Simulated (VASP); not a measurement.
# InAg under changes of volume

One of the cells (21.213 Å³/atom); the others are scaled copies at fixed shape and fractional positions:

```xyz
2
Lattice="3.4877 0.0000 0.0000 0.0000 3.4877 0.0000 0.0000 0.0000 3.4877" Properties=species:S:1:pos:R:3 pbc="T T T"
In    1.7439    1.7439    1.7439
Ag    0.0000    0.0000    0.0000
```

The cell comes from a database or a generator and needn't be the stable form of this composition.

| Property | Result |
| --- | --- |
| Program | VASP 6.6.1 |
| Functional | PBE |
| Potentials or basis | VASP PAW PBE potentials, release 64 (In_d, Ag) |
| Cutoff | 520 eV |
| k mesh | 8 × 8 × 8 |
| Occupations | fermi-dirac, width 0.05 eV |
| Spin | no spin polarisation |

| volume (Å³/atom) | energy over the lowest point (meV/atom) | pressure (GPa) |
| --- | --- | --- |
| 19.549 | 40.67 | 7.2 |
| 19.965 | 24.30 | 5.3 |
| 20.381 | 12.67 | 3.6 |
| 21.213 | ? | ? |
| 21.629 | 0.00 | -0.1 |
| 22.045 | 1.55 | -1.1 |

Problem. What does the run at 21.213 Å³/atom give?

Solution. Energy over the lowest point 1.07 meV/atom; pressure 0.9 GPa.

Worked out: A Birch-Murnaghan fit of order 3 (a polynomial in V^(-2/3)) to the other rows has its minimum at 21.58 Å³/atom with B0 = V·E''(V) = 53 GPa and B' = 7.0. It gives 1.04 meV/atom at 21.213 Å³/atom, against the run's 1.07, and -dE/dV = 1.0 GPa, against 0.9.

Energies are extrapolated to zero smearing.

Time and hardware: 6 timed runs behind this (PBE equation of state; inputs of 2 atoms) needed 18 to 23 s of wall time each (median 19 s), on one MPI rank of Intel Xeon Platinum 8488C (Sapphire Rapids). Launch command: `mpirun -np 1 vasp_std > vasp.out`. The hosts were shared with other jobs.
